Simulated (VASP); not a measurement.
# TlAu2 (I4/mmm) in VASP: single point with PBE

Aim: the single point of TlAu2 with PBE.

All numbers are computed with VASP 6.6.1; they aren't measurements. Logs are shortened: lines on timing, memory, paths and dates and some standing lists are left out, and cuts for length are marked.

## Step 1: The cell of the first run

It takes space group I4/mmm (No. 139, tetragonal). The conventional cell has a = 3.436 Å, b = 3.436 Å, c = 9.589 Å, α = 90.00°, β = 90.00°, γ = 90.00°. Within 3.7 Å of Tl (site symmetry 4/mmm) lie 10 Au at 2.79 to 3.43 Å and 4 Tl at 3.44 Å. Au (site symmetry 4mm) has 9 Au at 2.73 to 3.44 Å and 5 Tl at 2.79 to 3.43 Å within 3.6 Å.

## Step 2: Single point, PBE (Al replaced by Tl, lengths x 1.037, strained)

File INCAR:

```
PREC = Accurate ; ENCUT = 520
EDIFF = 1E-7 ; ISMEAR = 0
SIGMA = 0.1 ; LREAL = False
LASPH = True ; NELM = 100
ALGO = Normal ; ISIF = 2
LWAVE = False ; LCHARG = False
GGA = PE ; NBANDS = 24
```

File KPOINTS:

```
Automatic mesh
0
Gamma
  18 18 18
```

File POSCAR:

```
TlAu2
1.0
   -1.7177550983      1.7177550983      4.7943866183
    1.7177550983     -1.7177550983      4.7943866183
    1.7177550983      1.7177550983     -4.7943866183
Tl Au
1 2
Direct
    0.0000000000      0.0000000000      0.0000000000
    0.6423523189      0.6423523189      0.0000000000
    0.3576476811      0.3576476811      0.0000000000
```

Potentials or basis: VASP PAW PBE potentials, release 64 (Tl_d, Au).

Command:

```console
> cat potpaw_PBE.64/Tl_d/POTCAR potpaw_PBE.64/Au/POTCAR > POTCAR
> mpirun -np 1 vasp_std > vasp.out
```

OUTCAR:

```text
PREC = Accurate
   ENCUT = 520
   EDIFF = 1E-7
   ISMEAR = 0
   LREAL = False
   LASPH = True
   NELM = 100
   ISIF = 2
   GGA = PE

 ion  position               nearest neighbor table
   1  0.000  0.000  0.000-   2 2.79   2 2.79   2 2.79   3 2.79   2 2.79   3 2.79   3 2.79   3 2.79
                             2 3.43   3 3.43
   2  0.642  0.642  0.000-   3 2.73   1 2.79   1 2.79   1 2.79   1 2.79   3 3.19   3 3.19   3 3.19
                             3 3.19   1 3.43
   3  0.358  0.358  0.000-   2 2.73   1 2.79   1 2.79   1 2.79   1 2.79   2 3.19   2 3.19   2 3.19
                             2 3.19   1 3.43

  LATTYP: Found a body centered tetragonal cell.
 ALAT       =     3.4355101966
 C/A-ratio  =     2.7910769254

  Lattice vectors:

 A1 = (  -1.7177550983,   1.7177550983,   4.7943866183)
 A2 = (   1.7177550983,  -1.7177550983,   4.7943866183)
 A3 = (   1.7177550983,   1.7177550983,  -4.7943866183)

Analysis of symmetry for initial positions (statically):
=====================================================================
 Subroutine PRICEL returns:
 Original cell was already a primitive cell.

 Routine SETGRP: Setting up the symmetry group for a
 body centered tetragonal supercell.

 Subroutine GETGRP returns: Found 16 space group operations
 (whereof 16 operations were pure point group operations)
 out of a pool of 16 trial point group operations.

The static configuration has the point symmetry D_4h.

Analysis of symmetry for dynamics (positions and initial velocities):
=====================================================================
 Subroutine PRICEL returns:
 Original cell was already a primitive cell.

 Routine SETGRP: Setting up the symmetry group for a
 body centered tetragonal supercell.

 Subroutine GETGRP returns: Found 16 space group operations
 (whereof 16 operations were pure point group operations)
 out of a pool of 16 trial point group operations.

The dynamic configuration has the point symmetry D_4h.

 Subroutine INISYM returns: Found 16 space group operations
 (whereof 16 operations are pure point group operations),
 and found     1 'primitive' translations

----------------------------------------------------------------------------------------

                                     Primitive cell

  volume of cell :      56.5869

  direct lattice vectors                    reciprocal lattice vectors
    -1.717755098  1.717755098  4.794386618     0.000000000  0.291077582  0.104288627
     1.717755098 -1.717755098  4.794386618     0.291077582  0.000000000  0.104288627
     1.717755098  1.717755098 -4.794386618     0.291077582  0.291077582  0.000000000

  length of vectors
     5.374710057  5.374710057  5.374710057     0.309196178  0.309196178  0.411645864

  position of ions in fractional coordinates (direct lattice)
     0.000000000  0.000000000  0.000000000
     0.642352319  0.642352319  0.000000000
     0.357647681  0.357647681  0.000000000

  ion indices of the primitive-cell ions
   primitive index   ion index
                 1           1
                 2           2
                 3           3

----------------------------------------------------------------------------------------

 KPOINTS: Automatic mesh

Automatic generation of k-mesh.
 Grid dimensions read from file:
 generate k-points for:   18   18   18

 Generating k-lattice:

  Cartesian coordinates                     Fractional coordinates (reciprocal lattice)
     0.000000000  0.016170977  0.005793813     0.055555556  0.000000000 -0.000000000
     0.016170977  0.000000000  0.005793813     0.000000000  0.055555556 -0.000000000
     0.016170977  0.016170977  0.000000000     0.000000000  0.000000000  0.055555556

  Length of vectors
     0.017177565  0.017177565  0.022869215

  Shift w.r.t. Gamma in fractional coordinates (k-lattice)
     0.000000000  0.000000000  0.000000000

 Subroutine IBZKPT returns following result:
 ===========================================

 Found    480 irreducible k-points:

 Following reciprocal coordinates:
            Coordinates               Weight
  0.000000  0.000000  0.000000      1.000000
  0.055556  0.000000 -0.000000      8.000000
  0.111111  0.000000 -0.000000      8.000000
  0.166667 -0.000000  0.000000      8.000000
  0.222222  0.000000 -0.000000      8.000000
  0.277778  0.000000  0.000000      8.000000
[... 16 lines left out ...]
 -0.277778  0.055556  0.000000     16.000000
 -0.222222  0.055556 -0.000000     16.000000
 [... further k-points ...]
   k-points           NKPTS =    480   k-points in BZ     NKDIM =    480   number of bands    NBANDS=     24
   number of dos      NEDOS =    301   number of ions     NIONS =      3
   total plane-waves  NPLWV =  64000
   dimension x,y,z NGX =    40 NGY =   40 NGZ =   40
   dimension x,y,z NGXF=    80 NGYF=   80 NGZF=   80
   ions per type =               1   2
   NGX,Y,Z   is equivalent  to a cutoff of  12.37, 12.37, 12.37 a.u.
   NGXF,Y,Z  is equivalent  to a cutoff of  24.74, 24.74, 24.74 a.u.
 SYSTEM =  unknown system
   PREC   = accura    normal or accurate (medium, high low for compatibility)
   ISTART =      0    job   : 0-new  1-cont  2-samecut
   ICHARG =      2    charge: 1-file 2-atom 10-const
   ISPIN  =      1    spin polarized calculation?
   LNONCOLLINEAR =      F non collinear calculations
   LSORBIT =      F    spin-orbit coupling
   LASPH  =      T    aspherical Exc in radial PAW
   ENCUT  =  520.0 eV  38.22 Ry    6.18 a.u.   9.99  9.99  9.99*2*pi/ulx,y,z
   NELM   =    100;   NELMIN=  2; NELMDL= -5     # of ELM steps
   EDIFF  = 0.1E-06   stopping-criterion for ELM
   LREAL  =      F    real-space projection
   EDIFFG = 0.1E-05   stopping-criterion for IOM
   NSW    =      0    number of steps for IOM
   IBRION =     -1    ionic relax: 0-MD 1-quasi-New 2-CG
   NFREE  =      0    steps in history (QN), initial steepest desc. (CG)
   ISIF   =      2    stress and relaxation
   ISYM   =      2    0-nonsym 1-usesym 2-fastsym
   POTIM  = 0.5000    time-step for ionic-motion
   TEBEG  =    0.0;   TEEND  =   0.0 temperature during run
   PSTRESS=    0.0 pullay stress
   NELECT =      35.0000    total number of electrons
   NUPDOWN=      -1.0000    fix difference up-down
   EMIN   =  10.00;   EMAX   =-10.00  energy-range for DOS
   EFERMI =   0.00;   METHOD = LEGACY
   ISMEAR =     0;   SIGMA  =   0.10  broadening in eV -4-tet -1-fermi 0-gaus
   EFERMI_NEDOS =   21; number of points for ismear=-14 and -15
   IALGO  =     38    algorithm
   IMIX   =      4    mixing-type and parameters
     AMIX     =   0.40;   BMIX     =  1.00
     AMIX_MAG =   1.60;   BMIX_MAG =  1.00
  volume/ion in A,a.u.               =      18.86       127.29
  Fermi-wavevector in a.u.,A,eV,Ry     =   1.394844  2.635873 26.471360  1.945590
  Thomas-Fermi vector in A             =   2.518354
   LORBIT       =      0    0 simple, 1 ext, 2 COOP (PROOUT), +10 PAW based schemes
   GGA     = PE    functional components
   LHFCALC =     F    Hartree Fock is set to
   AEXX    =    0.0000 exact exchange contribution
   IVDW    =     0    specifies the selected vdW correction
   LEPSILON=     F    determine dielectric tensor
   LRPA    =     F    only Hartree local field effects (RPA)
 non-spin polarized calculation
 Gauss-broadening in eV      SIGMA  =   0.10
  energy-cutoff  :      520.00
  volume of cell :       56.59
 maximum number of plane-waves:      1545
   NGX = 19   NGY = 19   NGZ = 19

 number of electron      35.0000003 magnetization

 Free energy of the ion-electron system (eV)
  ---------------------------------------------------
  ext. energy  EPLUGINS =         0.00000000
  ---------------------------------------------------
  free energy    TOTEN  =        -7.39144243 eV

  energy without entropy =       -7.38713701  energy(sigma->0) =       -7.38928972

 E-fermi :   9.6436     XC(G=0): -12.1878

 val. band max:        9.6434560021   @ k =   0.3333   0.3333   0.1667
 cond. band min:       9.6448657236   @ k =   0.4444   0.4444   0.0556
 fundamental gap:      0.0014097215
 Fermi energy:         9.6436383208

 k-point     1 :       0.0000    0.0000    0.0000
  band No.  band energies     occupation
      1      -2.8682      2.00000
      2      -2.6818      2.00000
      3      -2.3704      2.00000
      4      -2.2489      2.00000
      5      -2.2489      2.00000
      6      -1.5157      2.00000
[... 16 lines left out ...]
     23      18.0833      0.00000
     24      18.1620      0.00000

 k-point     2 :       0.0556    0.0000   -0.0000
  band No.  band energies     occupation
      1      -2.8565      2.00000
      2      -2.6647      2.00000
      3      -2.3777      2.00000
      4      -2.2625      2.00000
      5      -2.2521      2.00000
      6      -1.4758      2.00000
[... 16 lines left out ...]
     23      18.1650      0.00000
     24      19.2012      0.00000

 k-point     3 :       0.1111    0.0000   -0.0000
  band No.  band energies     occupation
      1      -2.8292      2.00000
      2      -2.6118      2.00000
      3      -2.3988      2.00000
      4      -2.3017      2.00000
      5      -2.2614      2.00000
      6      -1.3526      2.00000
[... 16 lines left out ...]
     23      18.3955      0.00000
     24      19.9245      0.00000

 k-point     4 :       0.1667   -0.0000    0.0000
  band No.  band energies     occupation
      1      -2.7999      2.00000
      2      -2.5255      2.00000
      3      -2.4310      2.00000
      4      -2.3609      2.00000
      5      -2.2759      2.00000
      6      -1.1377      2.00000
[... 16 lines left out ...]
     23      18.8590      0.00000
     24      20.2413      0.00000

 k-point     5 :       0.2222    0.0000   -0.0000
  band No.  band energies     occupation
      1      -2.7753      2.00000
      2      -2.4706      2.00000
      3      -2.4328      2.00000
      4      -2.4185      2.00000
      5      -2.2939      2.00000
      6      -0.8247      2.00000
[... 451 lines left out ...]
 k-point    22 :      -0.3333    0.0556    0.0000
  band No.  band energies     occupation
      1      -2.7189      2.00000
      2      -2.5717      2.00000
      3      -2.5616      2.00000
      4      -2.3366      2.00000
      5      -2.2088      2.00000
      6       0.0684      2.00000
[... 16 lines left out ...]
     23      19.9012      0.00000
     24      20.1402      0.00000

 k-point    23 :      -0.2778    0.0556    0.0000
  band No.  band energies     occupation
      1      -2.7326      2.00000
      2      -2.5259      2.00000
      3      -2.5027      2.00000
      4      -2.3188      2.00000
      5      -2.3061      2.00000
      6      -0.4170      2.00000
[... 16 lines left out ...]
     23      19.7785      0.00000
     24      20.9012      0.00000

 k-point    24 :      -0.2222    0.0556   -0.0000
  band No.  band energies     occupation
      1      -2.7525      2.00000
      2      -2.4829      2.00000
      3      -2.4328      2.00000
      4      -2.4136      2.00000
      5      -2.3001      2.00000
      6      -0.8183      2.00000
[... 16 lines left out ...]
     23      19.6444      0.00000
     24      21.0382      0.00000

 [... further k-points ...]
[... 5 lines left out ...]
  --------------------------------------------------------------------------------------
  -------------------------------------------------------------------------------------
  Total        7.3672025      7.3672025      5.0461054      0.0000000      0.0000000      0.0000000
  in kB      208.5920028    208.5920028    142.8733939      0.0000000      0.0000000      0.0000000
  external PRESSURE =     186.6857998 kB  Pullay stress =       0.0000000 kB

 VOLUME and BASIS-vectors are now :
 -----------------------------------------------------------------------------
  energy-cutoff  :      520.00
  volume of cell :       56.59
      direct lattice vectors                 reciprocal lattice vectors
    -1.717755098  1.717755098  4.794386618     0.000000000  0.291077582  0.104288627
     1.717755098 -1.717755098  4.794386618     0.291077582  0.000000000  0.104288627
     1.717755098  1.717755098 -4.794386618     0.291077582  0.291077582  0.000000000

 POSITION                                       TOTAL-FORCE (eV/Angst)
 -----------------------------------------------------------------------------------
      0.00000      0.00000      0.00000         0.000000      0.000000      0.000000
      0.00000      0.00000      6.15937        -0.000000     -0.000000      2.680843
      0.00000      0.00000      3.42940         0.000000      0.000000     -2.680843
 -----------------------------------------------------------------------------------
    total drift:                                0.000000      0.000000     -0.000000

  FREE ENERGIE OF THE ION-ELECTRON SYSTEM (eV)
  ---------------------------------------------------
  free  energy   TOTEN  =        -7.3914424289 eV

  energy  without entropy=       -7.3871370059  energy(sigma->0) =       -7.38928972
```

It took 15 min on 1 thread of Intel Xeon Platinum 8488C (Sapphire Rapids), shared host; peak memory 0.72 GiB.

What came out:

```
Free energy            : -7.3914 eV
Pressure               : 18.7 GPa
Largest force          : 2.681 eV/Å
Band gap on the k mesh : zero (an odd number of electrons rules out a gap without spin polarisation)
```

Forces on the atoms (eV/Å):
```
Tl   0.000  0.000  0.000
Au   0.000  0.000  2.681
Au   0.000  0.000 -2.681
```

Caveat: the cell differs from its parent crystal (Al replaced by Tl, lengths x 1.037, strained); the stress differs along the axes, from 14 to 21 GPa; spin-orbit coupling is left out, which moves the levels of the heavy elements; forces of over 1 eV/Å act on the atoms, so gaps and moduli don't describe the material at rest.
